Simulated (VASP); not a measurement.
# LaCoPO: single point with PBE

LaCoPO:

```xyz
8
Lattice="3.9913 0.0000 0.0000 0.0000 3.9913 0.0000 0.0000 0.0000 8.2649" Properties=species:S:1:pos:R:3 pbc="T T T"
La    2.0475    0.0041    1.2541
La    0.0259    2.0524    6.9902
Co   -0.0141    0.0392    4.1137
Co    2.0276    2.0453    4.0980
P    -0.0324    2.0083    3.1765
P     1.9808   -0.0253    5.1061
O     1.9776    1.9739   -0.0164
O    -0.0221    0.0013    0.0084
```

The cell is a database's computed one.

The cell isn't the ideal one: atoms moved at random, drawn with an rms of 0.05 Å.

* Program: VASP 6.6.1
* Task: single point
* Functional: PBE
* Potentials or basis: VASP PAW PBE potentials, release 64 (La, Co, P, O)
* Cutoff: 520 eV
* k mesh: 7 × 7 × 4
* Occupations: fermi-dirac, width 0.05 eV
* Spin: collinear spin, ferromagnetic start
* Starting moments: [0.0, 0.0, 2.0, 2.0, 0.0, 0.0, 0.0, 0.0] μB

The pressure is 1.3 GPa. The largest force is 1.349 eV/Å. The band gap on the k mesh is none (metal or under the smearing width). The net moment is 1.21 μB per cell and the site moments are La +0.00, -0.00; Co +0.60; P +0.01; O +0.00 μB. The valence electrons inside the program's atomic spheres are La 8.63, 8.61; Co 8.47, 8.48; P 2.51, 2.49; O 5.04.

Forces on the atoms (eV/Å):
```
La  -0.459 -0.036 -0.040
La  -0.220 -0.395  0.054
Co   0.027 -0.265  0.201
Co  -0.695 -0.601  0.304
P    0.700  0.211 -1.133
P    0.041  0.683  0.689
O    0.247  0.291  0.030
O    0.359  0.111 -0.104
```

Stress tensor (GPa, compression positive):
```
 0.96 -0.10 -0.89
-0.10  0.50  0.81
-0.89  0.81  2.57
```

Levels at points of the mesh, in eV from the Fermi level:
Spin up:
```tsv
k point	band 27	band 28	band 29	band 30	band 31	band 32	band 33	band 34	band 35	band 36
(0.00, 0.00, 0.00)	-1.64	-1.24	-0.97	-0.95	-0.62	1.64	1.73	2.06	2.17	2.29
(0.00, 0.00, 0.50)	-1.57	-1.24	-0.98	-0.96	-0.44	1.32	1.59	2.00	2.07	2.12
```
Spin down:
| k point | band 27 | band 28 | band 29 | band 30 | band 31 | band 32 | band 33 | band 34 |
| --- | --- | --- | --- | --- | --- | --- | --- | --- |
| (0.00, 0.00, 0.00) | -1.20 | -0.60 | -0.58 | -0.24 | 0.00 | 1.73 | 1.80 | 2.13 |
| (0.00, 0.00, 0.50) | -1.09 | -0.61 | -0.60 | -0.11 | 0.00 | 1.35 | 1.59 | 2.17 |

Wall time 18 min on 1 thread of Intel(R) Xeon(R) 6975P-C (Granite Rapids), with other jobs on the host, peak memory 0.96 GiB.

Caveat: semilocal functionals often make such compounds metallic where correlation or magnetic order opens a gap, which also shifts bond lengths. The run has no spin-orbit coupling, so splittings on La are missing.
